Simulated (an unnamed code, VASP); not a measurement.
**Cross-check of Ga2O3 between VASP and the unnamed code**

Aim: how closely do two programs agree when they are given the same cell, functional and k mesh? The cell is taken from a series of runs on this material, whose earlier steps may have relaxed, scaled, displaced or heated it; both programs get it as it stands.

Calculated with the unnamed code; plane waves, with VASP 6.6.1 beside it; PBEsol.

## (1) Starting point

It takes space group Cmcm (No. 63, orthorhombic). The conventional cell has a = 2.789 Å, b = 9.276 Å, c = 7.150 Å, α = 90.00°, β = 90.00°, γ = 90.00°. Nearest to Ga lie 6 O at 1.95 to 2.14 Å. Ga has 6 O at 1.97 to 2.04 Å nearest. Nearest to O lie 4 Ga at 1.97 to 2.14 Å. Nearest to O lie 4 Ga at 1.95 to 2.04 Å. Farther neighbours and most contacts between anions are not listed.

Coordinates:

```
Ga O
1.0
     1.39442   -4.63785    0.00000
     1.39442    4.63785    0.00000
     0.00000    0.00000    7.15010
Ga O
4 6
Direct
  0.24836 0.75164 0.75000
  0.75164 0.24836 0.25000
  0.00000 0.00000 0.00000
  0.00000 0.00000 0.50000
  0.36181 0.63819 0.42578
  0.63819 0.36181 0.57422
  0.63819 0.36181 0.92578
  0.36181 0.63819 0.07422
  0.10532 0.89468 0.25000
  0.89468 0.10532 0.75000
```

## (2) VASP: relaxation of cell and atoms, PBEsol

The relaxed volume is the usual yardstick between codes: in a stiff, nearly cubic crystal its relative difference is about their pressure difference at one cell divided by the bulk modulus.

Lines of VASP's logs that name or quote its potential files are left out.

The input, INCAR:

```
SYSTEM = Ga2O3
PREC = Accurate
ENCUT = 600
EDIFF = 1E-07
NELM = 120
ISMEAR = 0
SIGMA = 0.01
LREAL = .FALSE.
ALGO = Normal
GGA = PS
NBANDS = 54
LORBIT = 11
LWAVE = .FALSE.
LCHARG = .FALSE.
ISIF = 3
IBRION = 2
NSW = 80
EDIFFG = -0.005
LASPH = .TRUE.
GGA_COMPAT = .FALSE.
NELMIN = 4
EFERMI = MIDGAP
KPAR = 2
```

The input, POSCAR:

```
Ga2O3
1.0
    1.3944170000     -4.6378510000      0.0000000000
    1.3944170000      4.6378510000      0.0000000000
    0.0000000000      0.0000000000      7.1500990000
Ga O
4 6
Direct
    0.2483599624      0.7516400376      0.7499999650
    0.7516400376      0.2483599624      0.2500000350
    0.0000000000      0.0000000000      0.0000000000
    0.0000000000      0.0000000000      0.4999999301
    0.3618111060      0.6381888940      0.4257830556
    0.6381888940      0.3618111060      0.5742169444
    0.6381888940      0.3618111060      0.9257831255
    0.3618111060      0.6381888940      0.0742168745
    0.1053243194      0.8946756806      0.2500000350
    0.8946756806      0.1053243194      0.7499999650
```

The input, KPOINTS:

```
Automatic mesh
0
Gamma
8 8 4
0 0 0
```

The projector-augmented-wave data sets are Ga_d and O (PBE family, release 64).

Started as:

```console
$ mpirun -np 2 vasp_std
```

Numbers of over 12 decimals in the logs are rounded to 6 here.

Output:

```text
[banner, memory and clock lines left out]
running    2 mpi-ranks, on    1 nodes
 distrk:  each k-point on    1 cores,    2 groups
 distr:  one band on    1 cores,    1 groups

 POSCAR found type information on POSCAR GaO
 POSCAR found :  2 types and      10 ions
|                                                                             |
|               ----> ADVICE to this user running VASP <----                  |
|                                                                             |
|     You enforced a specific xc type in the INCAR file but a different       |
|     [... a line on the potential file left out ...]
|     I HOPE YOU KNOW WHAT YOU ARE DOING!                                     |
|                                                                             |

 LDA part: xc-table for (Slater+PW92), standard interpolation
 POSCAR, INCAR and KPOINTS ok, starting setup
 FFT: planning ... GRIDC
 FFT: planning ... GRID_SOFT
 FFT: planning ... GRID
 WAVECAR not read
 entering main loop
       N       E                     dE             d eps       ncg     rms          rms(c)
DAV:   1     0.122984261599E+04    0.12298E+04   -0.43977E+04  8432   0.337E+03
DAV:   2     0.207479963166E+03   -0.10224E+04   -0.96442E+03  6876   0.862E+02
DAV:   3    -0.479056366525E+02   -0.25539E+03   -0.24694E+03  7950   0.276E+02
DAV:   4    -0.683275230106E+02   -0.20422E+02   -0.20188E+02  8274   0.836E+01
DAV:   5    -0.691038713711E+02   -0.77635E+00   -0.77449E+00  9100   0.167E+01    0.157E+01
DAV:   6    -0.614278242524E+02    0.76760E+01   -0.25507E+01 11846   0.634E+01    0.460E+00
DAV:   7    -0.614790865293E+02   -0.51262E-01   -0.26151E+00  7524   0.881E+00    0.320E+00
DAV:   8    -0.613934898211E+02    0.85597E-01   -0.55483E-01 10146   0.957E+00    0.131E+00
DAV:   9    -0.613592623534E+02    0.34227E-01   -0.14320E-01 10062   0.511E+00    0.233E-01
DAV:  10    -0.613600311757E+02   -0.76882E-03   -0.17315E-02  9546   0.963E-01    0.102E-01
DAV:  11    -0.613601689787E+02   -0.13780E-03   -0.18664E-03 10326   0.396E-01    0.326E-02
DAV:  12    -0.613601725338E+02   -0.35551E-05   -0.52099E-04  7616   0.284E-01    0.135E-02
DAV:  13    -0.613601760987E+02   -0.35648E-05   -0.36264E-05  9192   0.661E-02    0.622E-03
DAV:  14    -0.613601756856E+02    0.41305E-06   -0.49214E-06  9036   0.323E-02    0.220E-03
DAV:  15    -0.613601757425E+02   -0.56865E-07   -0.12337E-06  7772   0.111E-02    0.175E-03
DAV:  16    -0.613601756342E+02    0.10826E-06   -0.24940E-07  5154   0.844E-03    0.837E-04
DAV:  17    -0.613601756135E+02    0.20704E-07   -0.14681E-07  4410   0.272E-03
   1 F= -.61360176E+02 E0= -.61360176E+02  d E =-.613602E+02
[... from here on, the cycles between the ionic steps are left out ...]
   2 F= -.61360272E+02 E0= -.61360272E+02  d E =-.962791E-04
   3 F= -.61360501E+02 E0= -.61360501E+02  d E =-.325455E-03
   4 F= -.61360501E+02 E0= -.61360501E+02  d E =-.325185E-03
   5 F= -.61360577E+02 E0= -.61360577E+02  d E =-.760957E-04
   6 F= -.61360657E+02 E0= -.61360657E+02  d E =-.156297E-03
   7 F= -.61360676E+02 E0= -.61360676E+02  d E =-.190812E-04
   8 F= -.61360679E+02 E0= -.61360679E+02  d E =-.219288E-04
   9 F= -.61360679E+02 E0= -.61360679E+02  d E =-.218903E-04
  10 F= -.61360684E+02 E0= -.61360684E+02  d E =-.501050E-05
 trial-energy change:   -0.000005  1 .order   -0.000004   -0.000024    0.000015
 step:   0.8074(harm=  0.7816)  dis= 0.00052  next Energy=   -61.360687 (dE=-0.765E-05)
 bond charge predicted
       N       E                     dE             d eps       ncg     rms          rms(c)
DAV:   1    -0.613606827030E+02    0.13167E-05   -0.18626E-03  7220   0.215E-01    0.127E-02
DAV:   2    -0.613606872127E+02   -0.45097E-05   -0.72353E-05  8058   0.625E-02    0.686E-03
DAV:   3    -0.613606865784E+02    0.63437E-06   -0.44132E-06  9586   0.147E-02    0.309E-03
DAV:   4    -0.613606863221E+02    0.25622E-06   -0.29677E-07  6352   0.904E-03    0.104E-03
DAV:   5    -0.613606863124E+02    0.97280E-08   -0.23607E-07  5318   0.319E-03
  11 F= -.61360686E+02 E0= -.61360686E+02  d E =-.732632E-05
 curvature:  -0.73 expect dE=-0.510E-05 dE for cont linesearch -0.310E-07
 trial: gam= 0.05942 g(F)=  0.385E-05 g(S)=  0.309E-05 ort = 0.122E-05 (trialstep = 0.118E+01)
 search vector abs. value=  0.721E-05
 reached required accuracy - stopping structural energy minimisation
```

Hardware: 2 MPI ranks of Intel Xeon 6975P-C (Granite Rapids), shared host.

OUTCAR, selected parts (step 2):

```text
ion  position               nearest neighbor table
   1  0.248  0.752  0.750-  10 1.95  10 1.95   6 2.14   6 2.14   7 2.14   7 2.14   4 2.92   3 2.92

  LATTYP: Found a base centered orthorhombic cell.
 ALAT       =     2.7888340000
 B/A-ratio  =     3.3260143845
 C/A-ratio  =     2.5638309774

 Subroutine GETGRP returns: Found  8 space group operations
 (whereof  4 operations were pure point group operations)

The static configuration has the point symmetry C_2h.
 The point group associated with its full space group is D_2h.

 Found     63 irreducible k-points:

   k-points           NKPTS =     63   k-points in BZ     NKDIM =     63   number of bands    NBANDS=     54

   dimension x,y,z NGX =    40 NGY =   40 NGZ =   60
   dimension x,y,z NGXF=    80 NGYF=   80 NGZF=  120

   ENCUT  =  600.0 eV  44.10 Ry    6.64 a.u.   9.67  9.67 14.28*2*pi/ulx,y,z

   NELECT =      88.0000    total number of electrons

 k-points in reciprocal lattice and weights: Automatic mesh
   0.00000000  0.00000000  0.00000000       0.004
   0.12500000  0.00000000  0.00000000       0.016
   0.25000000  0.00000000  0.00000000       0.016
   0.37500000  0.00000000  0.00000000       0.016
   0.50000000  0.00000000  0.00000000       0.008
   0.12500000  0.12500000  0.00000000       0.008
   0.25000000  0.12500000  0.00000000       0.016
   0.37500000  0.12500000  0.00000000       0.016
   0.50000000  0.12500000  0.00000000       0.016
[...]
-0.37500000  0.37500000  0.50000000       0.008
   0.50000000  0.50000000  0.50000000       0.004

 average (electrostatic) potential at core
       1 -63.3257       2 -63.3257       3 -62.8286       4 -62.8286       5 -68.3101
       6 -68.3101       7 -68.3101       8 -68.3101       9 -68.7362      10 -68.7362

 E-fermi :   6.3542

 k-point     1 :       0.0000    0.0000    0.0000
  band No.  band energies     occupation
    ...
     40       4.6176      2.00000
     41       4.6915      2.00000
     42       4.7391      2.00000
     43       5.0869      2.00000
     44       5.5827      2.00000
     45       7.0815      0.00000
     46       9.8839      0.00000
     47      11.7769      0.00000
     48      13.0557      0.00000
     49      13.5620      0.00000
    ...

 k-point     2 :       0.1250    0.0000    0.0000
  band No.  band energies     occupation
    ...
     40       4.1642      2.00000
     41       4.2537      2.00000
     42       4.8653      2.00000
     43       5.0970      2.00000
     44       5.6269      2.00000
     45       8.3080      0.00000
     46      10.4645      0.00000
     47      12.1903      0.00000
     48      12.9431      0.00000
     49      13.7142      0.00000
    ...

 k-point     3 :       0.2500    0.0000    0.0000
  band No.  band energies     occupation
    ...
     40       4.2209      2.00000
     41       4.5357      2.00000
     42       4.8499      2.00000
     43       4.9439      2.00000
     44       5.4841      2.00000
     45      10.0425      0.00000
     46      10.8322      0.00000
     47      11.3854      0.00000
     48      12.9120      0.00000
     49      13.9632      0.00000
    ...

  Total        0.0232459     -0.0095173     -0.0031981      0.0000000      0.0000000      0.0000000
  in kB        0.4021766     -0.1646590     -0.0553296      0.0000000      0.0000000      0.0000000
  external PRESSURE =       0.0607293 kB  Pullay stress =       0.0000000 kB

  energy-cutoff  :      600.00
  volume of cell :       92.61
      direct lattice vectors                 reciprocal lattice vectors
     1.396288431 -4.642671252 -0.000000000     0.358092203 -0.107696620  0.000000000
     1.396288431  4.642671252  0.000000000     0.358092203  0.107696620 -0.000000000
     0.000000000  0.000000000  7.142774503     0.000000000 -0.000000000  0.140001620

 POSITION                                       TOTAL-FORCE (eV/Angst)
 -----------------------------------------------------------------------------------
      1.39629      2.33342      5.35708        -0.000000     -0.002867      0.000000
      1.39629     -2.33342      1.78569        -0.000000      0.002867      0.000000
      0.00000      0.00000      0.00000        -0.000000      0.000000      0.000000
      0.00000      0.00000      3.57139        -0.000000      0.000000      0.000000
      1.39629      1.28450      3.04308        -0.000000      0.003459     -0.001875
      1.39629     -1.28450      4.09969        -0.000000     -0.003459      0.001875
      1.39629     -1.28450      6.61447        -0.000000     -0.003459     -0.001875
      1.39629      1.28450      0.52831        -0.000000      0.003459      0.001875
      1.39629      3.66729      1.78569        -0.000000     -0.000840      0.000000
      1.39629     -3.66729      5.35708         0.000000      0.000840      0.000000
 -----------------------------------------------------------------------------------
    total drift:                                0.000000     -0.001054      0.000101

  FREE ENERGIE OF THE ION-ELECTRON SYSTEM (eV)
  ---------------------------------------------------
  free  energy   TOTEN  =       -61.3606863124 eV

  energy  without entropy=      -61.3606863124  energy(sigma->0) =      -61.36068631

 reached required accuracy - stopping structural energy minimisation

 total charge
# of ion       s       p       d       tot
------------------------------------------
    1        0.654   0.642  10.195  11.491
    2        0.654   0.642  10.195  11.491
    3        0.673   0.753  10.271  11.698
    4        0.673   0.753  10.271  11.698
    5        1.558   3.466   0.000   5.024
    6        1.558   3.466   0.000   5.024
    7        1.558   3.466   0.000   5.024
    8        1.558   3.466   0.000   5.024
    9        1.555   3.490   0.000   5.045
   10        1.555   3.490   0.000   5.045
--------------------------------------------------
tot         11.995  23.635  40.932  76.562

[... 3 further parts left out ...]
```

CONTCAR:

```
Ga2O3
   1.00000000000000
     1.3962884307295258   -4.6426712518780606   -0.0000000000000000
     1.3962884307295258    4.6426712518780606    0.0000000000000000
     0.0000000000000000    0.0000000000000000    7.1427745027215579
  Ga              O
     4     6
Direct
     0.2486981897618142    0.7513018102381858    0.7499999650000007
     0.7513018102381858    0.2486981897618142    0.2500000349999993
     0.0000000000000000    0.0000000000000000    0.0000000000000000
     0.0000000000000000    0.0000000000000000    0.4999999301000031
     0.3616631903645586    0.6383368096354411    0.4260362465131801
     0.6383368096354411    0.3616631903645586    0.5739637534868200
     0.6383368096354411    0.3616631903645586    0.9260363164131769
     0.3616631903645586    0.6383368096354411    0.0739636835868231
     0.1050457891312674    0.8949542108687326    0.2500000349999993
     0.8949542108687326    0.1050457891312674    0.7499999650000007
```

(Continued in part 2 of 2.)

[Lines on the potential files, build, host, timing and source positions are cut from VASP's logs without a mark.]

[Logs are printed without paths, hosts, clocks, repeated set-up lines and the standing remarks that a program may print on its own settings, such as how far it seeks lower states.]

[Hosts, paths, dates, database ids (printed as entryN), source tags and the programs' standing remarks are cut or masked in the printed files.]

[VASP runs that did not converge can be left out without a line of their own.]
